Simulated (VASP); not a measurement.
# PIr2 in VASP: notebook

Runs on PIr2. Level: PBEsol. Tasks: single point.

Program: VASP 6.6.1. These are calculated values, not measurements. Logs are shortened: lines on timing, memory, paths and dates and some standing lists are left out, and cuts for length are marked.

**1. The cell of the first run**

The cell holds a slab with vacuum, 12 atoms: a = 3.912 Å, b = 3.912 Å, c = 26.979 Å, α = 90.00°, β = 90.00°, γ = 120.00°.

**2. Single point, PBEsol**

INCAR reads:

```
ALGO = Normal
DIPOL = 0.5 0.5 0.505
EDIFF = 1E-6
ENCUT = 520
GGA = PS
IDIPOL = 3
ISIF = 2
ISMEAR = 0
LASPH = T
LCHARG = F
LDIPOL = T
LREAL = F
LWAVE = F
NBANDS = 58
NELM = 100
PREC = Accurate
SIGMA = 0.1
```

KPOINTS reads:

```
k-points
0
Gamma
  13 13 1
```

POSCAR reads:

```
PIr2
1.0
    3.9121984749      0.0000000000      0.0000000000
   -1.9560992374      3.3880632639      0.0000000000
    0.0000000000      0.0000000000     26.9786125449
Ir P
8 4
Direct
    0.6666666667      0.3333333333      0.2779979878
    0.0000000000      0.0000000000      0.3371985244
    0.3333333333      0.6666666667      0.3963990610
    0.6666666667      0.3333333333      0.4555995976
    0.0000000000      0.0000000000      0.5148001341
    0.3333333333      0.6666666667      0.5740006707
    0.6666666667      0.3333333333      0.6332012073
    0.0000000000      0.0000000000      0.6924017439
    0.6666666667      0.3333333333      0.3667987927
    0.3333333333      0.6666666667      0.4851998659
    0.0000000000      0.0000000000      0.6036009390
    0.6666666667      0.3333333333      0.7220020122
```

Potentials or basis: VASP PAW PBE potentials, release 64 (Ir, P).

The run is started by

```sh
$ cat potpaw_PBE.64/Ir/POTCAR potpaw_PBE.64/P/POTCAR > POTCAR
$ mpirun -np 1 vasp_std > vasp.out
```

OUTCAR:

```text
EDIFF = 1E-6
   ENCUT = 520
   GGA = PS
   ISIF = 2
   ISMEAR = 0
   LASPH = T
   LREAL = F
   NELM = 100
   PREC = Accurate

 ion  position               nearest neighbor table
   1  0.667  0.333  0.278-   9 2.40   2 2.77   2 2.77   2 2.77
   2  0.000  0.000  0.337-   9 2.40   9 2.40   9 2.40   3 2.77   1 2.77   3 2.77   1 2.77   3 2.77
                             1 2.77
   3  0.333  0.667  0.396-   9 2.40   9 2.40  10 2.40   9 2.40   2 2.77   4 2.77   4 2.77   2 2.77
                             2 2.77   4 2.77
   4  0.667  0.333  0.456-  10 2.40  10 2.40   9 2.40  10 2.40   5 2.77   5 2.77   5 2.77   3 2.77
                             3 2.77   3 2.77
   5  0.000  0.000  0.515-  10 2.40  10 2.40  10 2.40  11 2.40   4 2.77   4 2.77   4 2.77   6 2.77
                             6 2.77   6 2.77
   6  0.333  0.667  0.574-  10 2.40  11 2.40  11 2.40  11 2.40   5 2.77   7 2.77   7 2.77   5 2.77
                             5 2.77   7 2.77
   7  0.667  0.333  0.633-  11 2.40  12 2.40  11 2.40  11 2.40   8 2.77   6 2.77   6 2.77   8 2.77
                             8 2.77   6 2.77
   8  0.000  0.000  0.692-  12 2.40  11 2.40  12 2.40  12 2.40   7 2.77   7 2.77   7 2.77
   9  0.667  0.333  0.367-   2 2.40   3 2.40   3 2.40   4 2.40   1 2.40   2 2.40   2 2.40   3 2.40

  10  0.333  0.667  0.485-   6 2.40   5 2.40   5 2.40   5 2.40   4 2.40   4 2.40   3 2.40   4 2.40

  11  0.000  0.000  0.604-   7 2.40   6 2.40   8 2.40   5 2.40   7 2.40   6 2.40   7 2.40   6 2.40

  12  0.667  0.333  0.722-   8 2.40   7 2.40   8 2.40   8 2.40

  LATTYP: Found a hexagonal cell.
 ALAT       =     3.9121984749
 C/A-ratio  =     6.8960234809

  Lattice vectors:

 A1 = (   3.9121984749,   0.0000000000,   0.0000000000)
 A2 = (  -1.9560992374,   3.3880632639,   0.0000000000)
 A3 = (   0.0000000000,   0.0000000000,  26.9786125449)

Analysis of symmetry for initial positions (statically):
=====================================================================
 Subroutine PRICEL returns:
 Original cell was already a primitive cell.

 Routine SETGRP: Setting up the symmetry group for a
 hexagonal supercell.

 Subroutine GETGRP returns: Found  6 space group operations
 (whereof  6 operations were pure point group operations)
 out of a pool of 24 trial point group operations.

The static configuration has the point symmetry C_3v.

Analysis of symmetry for dynamics (positions and initial velocities):
=====================================================================
 Subroutine PRICEL returns:
 Original cell was already a primitive cell.

 Routine SETGRP: Setting up the symmetry group for a
 hexagonal supercell.

 Subroutine GETGRP returns: Found  6 space group operations
 (whereof  6 operations were pure point group operations)
 out of a pool of 24 trial point group operations.

The dynamic configuration has the point symmetry C_3v.

 Subroutine INISYM returns: Found  6 space group operations
 (whereof  6 operations are pure point group operations),
 and found     1 'primitive' translations

----------------------------------------------------------------------------------------

                                     Primitive cell

  volume of cell :     357.5955

  direct lattice vectors                    reciprocal lattice vectors
     3.912198475  0.000000000  0.000000000     0.255610753  0.147576937  0.000000000
    -1.956099237  3.388063264  0.000000000     0.000000000  0.295153875  0.000000000
     0.000000000  0.000000000 26.978612545     0.000000000  0.000000000  0.037066398

  length of vectors
     3.912198475  3.912198475 26.978612545     0.295153875  0.295153875  0.037066398

  position of ions in fractional coordinates (direct lattice)
     0.666666667  0.333333333  0.277997988
     0.000000000  0.000000000  0.337198524
     0.333333333  0.666666667  0.396399061
     0.666666667  0.333333333  0.455599598
     0.000000000  0.000000000  0.514800134
     0.333333333  0.666666667  0.574000671
     0.666666667  0.333333333  0.633201207
     0.000000000  0.000000000  0.692401744
     0.666666667  0.333333333  0.366798793
     0.333333333  0.666666667  0.485199866
     0.000000000  0.000000000  0.603600939
     0.666666667  0.333333333  0.722002012

  ion indices of the primitive-cell ions
   primitive index   ion index
[... 27 lines left out ...]

  Length of vectors
     0.022704144  0.022704144  0.037066398

  Shift w.r.t. Gamma in fractional coordinates (k-lattice)
     0.000000000  0.000000000  0.000000000

 Subroutine IBZKPT returns following result:
 ===========================================

 Found     21 irreducible k-points:

 Following reciprocal coordinates:
            Coordinates               Weight
  0.000000  0.000000  0.000000      1.000000
  0.076923 -0.000000  0.000000      6.000000
  0.153846  0.000000  0.000000      6.000000
  0.230769  0.000000  0.000000      6.000000
  0.307692  0.000000  0.000000      6.000000
  0.384615  0.000000  0.000000      6.000000
[... 13 lines left out ...]
  0.384615  0.230769  0.000000      6.000000
  0.307692  0.307692  0.000000      6.000000
   k-points           NKPTS =     21   k-points in BZ     NKDIM =     21   number of bands    NBANDS=     58
   number of dos      NEDOS =    301   number of ions     NIONS =     12
   total plane-waves  NPLWV = 189000
   dimension x,y,z NGX =    30 NGY =   30 NGZ =  210
   dimension x,y,z NGXF=    60 NGYF=   60 NGZF=  420
   ions per type =               8   4
   NGX,Y,Z   is equivalent  to a cutoff of  12.75, 12.75, 12.94 a.u.
   NGXF,Y,Z  is equivalent  to a cutoff of  25.50, 25.50, 25.88 a.u.
 SYSTEM =  unknown system
   PREC   = accura    normal or accurate (medium, high low for compatibility)
   ISTART =      0    job   : 0-new  1-cont  2-samecut
   ICHARG =      2    charge: 1-file 2-atom 10-const
   ISPIN  =      1    spin polarized calculation?
   LNONCOLLINEAR =      F non collinear calculations
   LSORBIT =      F    spin-orbit coupling
   LASPH  =      T    aspherical Exc in radial PAW
   ENCUT  =  520.0 eV  38.22 Ry    6.18 a.u.   7.27  7.27 50.16*2*pi/ulx,y,z
   NELM   =    100;   NELMIN=  2; NELMDL= -5     # of ELM steps
   EDIFF  = 0.1E-05   stopping-criterion for ELM
   LREAL  =      F    real-space projection
   EDIFFG = 0.1E-04   stopping-criterion for IOM
   NSW    =      0    number of steps for IOM
   IBRION =     -1    ionic relax: 0-MD 1-quasi-New 2-CG
   NFREE  =      0    steps in history (QN), initial steepest desc. (CG)
   ISIF   =      2    stress and relaxation
   ISYM   =      2    0-nonsym 1-usesym 2-fastsym
   POTIM  = 0.5000    time-step for ionic-motion
   TEBEG  =    0.0;   TEEND  =   0.0 temperature during run
   PSTRESS=    0.0 pullay stress
   NELECT =      92.0000    total number of electrons
   NUPDOWN=      -1.0000    fix difference up-down
   EMIN   =  10.00;   EMAX   =-10.00  energy-range for DOS
   EFERMI =   0.00;   METHOD = LEGACY
   ISMEAR =     0;   SIGMA  =   0.10  broadening in eV -4-tet -1-fermi 0-gaus
   EFERMI_NEDOS =   21; number of points for ismear=-14 and -15
   IALGO  =     38    algorithm
   IMIX   =      4    mixing-type and parameters
     AMIX     =   0.40;   BMIX     =  1.00
     AMIX_MAG =   1.60;   BMIX_MAG =  1.00
  volume/ion in A,a.u.               =      29.80       201.10
  Fermi-wavevector in a.u.,A,eV,Ry     =   1.041214  1.967610 14.750445  1.084127
  Thomas-Fermi vector in A             =   2.175825
   LORBIT       =      0    0 simple, 1 ext, 2 COOP (PROOUT), +10 PAW based schemes
   GGA     = PS    functional components
   LHFCALC =     F    Hartree Fock is set to
   AEXX    =    0.0000 exact exchange contribution
   IVDW    =     0    specifies the selected vdW correction
   LEPSILON=     F    determine dielectric tensor
   LRPA    =     F    only Hartree local field effects (RPA)
 non-spin polarized calculation
 Gauss-broadening in eV      SIGMA  =   0.10
  energy-cutoff  :      520.00
  volume of cell :      357.60
 maximum number of plane-waves:      9731
 NGX is ok and might be reduce to    30
   NGX = 15   NGY = 15   NGZ =101

 dipolmoment           0.000000      0.000000     -0.093801 electrons x Angstroem

 number of electron      91.9999995 magnetization

 dipolmoment           0.000000      0.000000      0.019896 electrons x Angstroem

 Free energy of the ion-electron system (eV)
  ---------------------------------------------------
  ext. energy  EPLUGINS =         0.00000000
  ---------------------------------------------------
  free energy    TOTEN  =      -101.58195190 eV

  energy without entropy =     -101.53172767  energy(sigma->0) =     -101.55683978

 E-fermi :   2.0938     XC(G=0):  -7.0656

 val. band max:        2.0486461731   @ k =   0.0769  -0.0000   0.0000
 cond. band min:       2.0967316292   @ k =   0.3077   0.0000   0.0000
 fundamental gap:      0.0480854561
 Fermi energy:         2.0938179015

 k-point     1 :       0.0000    0.0000    0.0000
  band No.  band energies     occupation
      1     -12.2359      2.00000
      2     -11.6752      2.00000
      3     -11.0487      2.00000
      4      -9.6053      2.00000
      5      -5.7647      2.00000
      6      -5.6565      2.00000
[... 1270 lines left out ...]
     57       4.8439      0.00000
     58       5.2912      0.00000

------------------------ aborting loop because EDIFF is reached ----------------------------------------

 vacuum level on the upper side and lower side of the slab       (xc-potential included)        -0.080        -0.326

  FORCE on cell =-STRESS in cart. coord.  units (eV):
  Direction    XX          YY          ZZ          XY          YZ          ZX
  --------------------------------------------------------------------------------------
  -------------------------------------------------------------------------------------
  Total       -8.0449095     -8.0449095     -6.8826758     -0.0000000      0.0000000     -0.0000000
  in kB      -36.0445612    -36.0445612    -30.8372679     -0.0000000      0.0000000     -0.0000000
  external PRESSURE =     -34.3087968 kB  Pullay stress =       0.0000000 kB

 VOLUME and BASIS-vectors are now :
 -----------------------------------------------------------------------------
  energy-cutoff  :      520.00
  volume of cell :      357.60
      direct lattice vectors                 reciprocal lattice vectors
     3.912198475  0.000000000  0.000000000     0.255610753  0.147576937  0.000000000
    -1.956099237  3.388063264  0.000000000     0.000000000  0.295153875  0.000000000
     0.000000000  0.000000000 26.978612545     0.000000000  0.000000000  0.037066398

 POSITION                                       TOTAL-FORCE (eV/Angst)
 -----------------------------------------------------------------------------------
      1.95610      1.12935      7.50000         0.000000      0.000000      2.929643
      0.00000      0.00000      9.09715         0.000000     -0.000000     -1.781800
     -0.00000      2.25871     10.69430        -0.000000      0.000000     -0.169284
      1.95610      1.12935     12.29145        -0.000000      0.000000     -0.003655
      0.00000      0.00000     13.88859        -0.000000      0.000000      0.085174
     -0.00000      2.25871     15.48574         0.000000     -0.000000      0.101440
      1.95610      1.12935     17.08289        -0.000000     -0.000000      0.410473
      0.00000      0.00000     18.68004        -0.000000     -0.000000      1.455870
      1.95610      1.12935      9.89572         0.000000      0.000000     -1.046157
     -0.00000      2.25871     13.09002        -0.000000      0.000000     -0.139612
      0.00000      0.00000     16.28432        -0.000000      0.000000     -0.120352
      1.95610      1.12935     19.47861        -0.000000      0.000000     -1.721741
 -----------------------------------------------------------------------------------
    total drift:                               -0.000000      0.000000      0.000036

  FREE ENERGIE OF THE ION-ELECTRON SYSTEM (eV)
  ---------------------------------------------------
  free  energy   TOTEN  =      -101.5819518985 eV

  energy  without entropy=     -101.5317276692  energy(sigma->0) =     -101.55683978

 vacuum level on the upper side and lower side of the slab         6.823         6.571
```

Wall time 24 min (1 thread of AMD EPYC 7R13 (Zen 3), shared host); peak memory 0.61 GiB.

Results:

```
Free energy            : -101.5820 eV
Largest force          : 2.930 eV/Å
Band gap on the k mesh : zero (bands 46 and 47 overlap by 1.42 eV)
```

Forces on the atoms (eV/Å):
```
Ir   0.000  0.000  2.930
Ir   0.000  0.000 -1.782
Ir   0.000  0.000 -0.169
Ir   0.000  0.000 -0.004
Ir   0.000  0.000  0.085
Ir   0.000  0.000  0.101
Ir   0.000  0.000  0.410
Ir   0.000  0.000  1.456
P    0.000  0.000 -1.046
P    0.000  0.000 -0.140
P    0.000  0.000 -0.120
P    0.000  0.000 -1.722
```

Levels at points of the mesh, in eV from the Fermi level:
| k point | band 43 | band 44 | band 45 | band 46 | band 47 | band 48 | band 49 | band 50 |
| --- | --- | --- | --- | --- | --- | --- | --- | --- |
| (0.00, 0.00, 0.00) | 0.05 | 0.34 | 0.34 | 0.91 | 1.35 | 1.35 | 1.63 | 2.20 |

Caveat: the PAW data sets were made with another functional, which shifts forces and pressure a little; spin-orbit coupling is left out, which moves the levels of the heavy elements.

**3. Single point, PBEsol**

INCAR reads:

```
SYSTEM = PIr2
ALGO = Fast
DIPOL = 0.5 0.5 0.505
EDIFF = 1E-7
ENCUT = 520
GGA = PS
IDIPOL = 3
ISIF = 2
ISMEAR = 0
LASPH = .True.
LCHARG = .False.
LDIPOL = .True.
LREAL = .False.
LWAVE = .False.
NBANDS = 58
NELM = 100
PREC = Accurate
SIGMA = 0.1
```

KPOINTS reads:

```
k-points
0
Gamma
  9 9 1
  0 0 0
```

POSCAR is that of step 2.

Potentials or basis: VASP PAW PBE potentials, release 64 (Ir, P).

The run is started by

```sh
$ cat potpaw_PBE.64/Ir/POTCAR potpaw_PBE.64/P/POTCAR > POTCAR
$ mpirun -np 1 vasp_std > vasp.out
```

Run time: 20 min. Hardware: 1 thread of Oxide Virtual Turin-like, shared host; peak memory 0.54 GiB.

Results (log left out):

```
Free energy            : -101.6186 eV
Largest force          : 2.924 eV/Å
Band gap on the k mesh : zero (bands 46 and 47 overlap by 1.27 eV)
```

Forces on the atoms (eV/Å):
```
Ir   0.000  0.000  2.924
Ir   0.000  0.000 -1.698
Ir   0.000  0.000 -0.131
Ir   0.000  0.000 -0.002
Ir   0.000  0.000  0.156
Ir   0.000  0.000  0.134
Ir   0.000  0.000  0.464
Ir   0.000  0.000  1.429
P    0.000  0.000 -1.142
P    0.000  0.000 -0.214
P    0.000  0.000 -0.185
P    0.000  0.000 -1.736
```

Levels at points of the mesh, in eV from the Fermi level:
| k point | band 43 | band 44 | band 45 | band 46 | band 47 | band 48 | band 49 | band 50 |
| --- | --- | --- | --- | --- | --- | --- | --- | --- |
| (0.00, 0.00, 0.00) | 0.01 | 0.29 | 0.29 | 0.84 | 1.31 | 1.31 | 1.58 | 2.14 |

Caveat: the PAW data sets were made with another functional, which shifts forces and pressure a little; spin-orbit coupling is left out, which moves the levels of the heavy elements.

The gap in the log of VASP goes by the Fermi energy; the results here count the filled bands.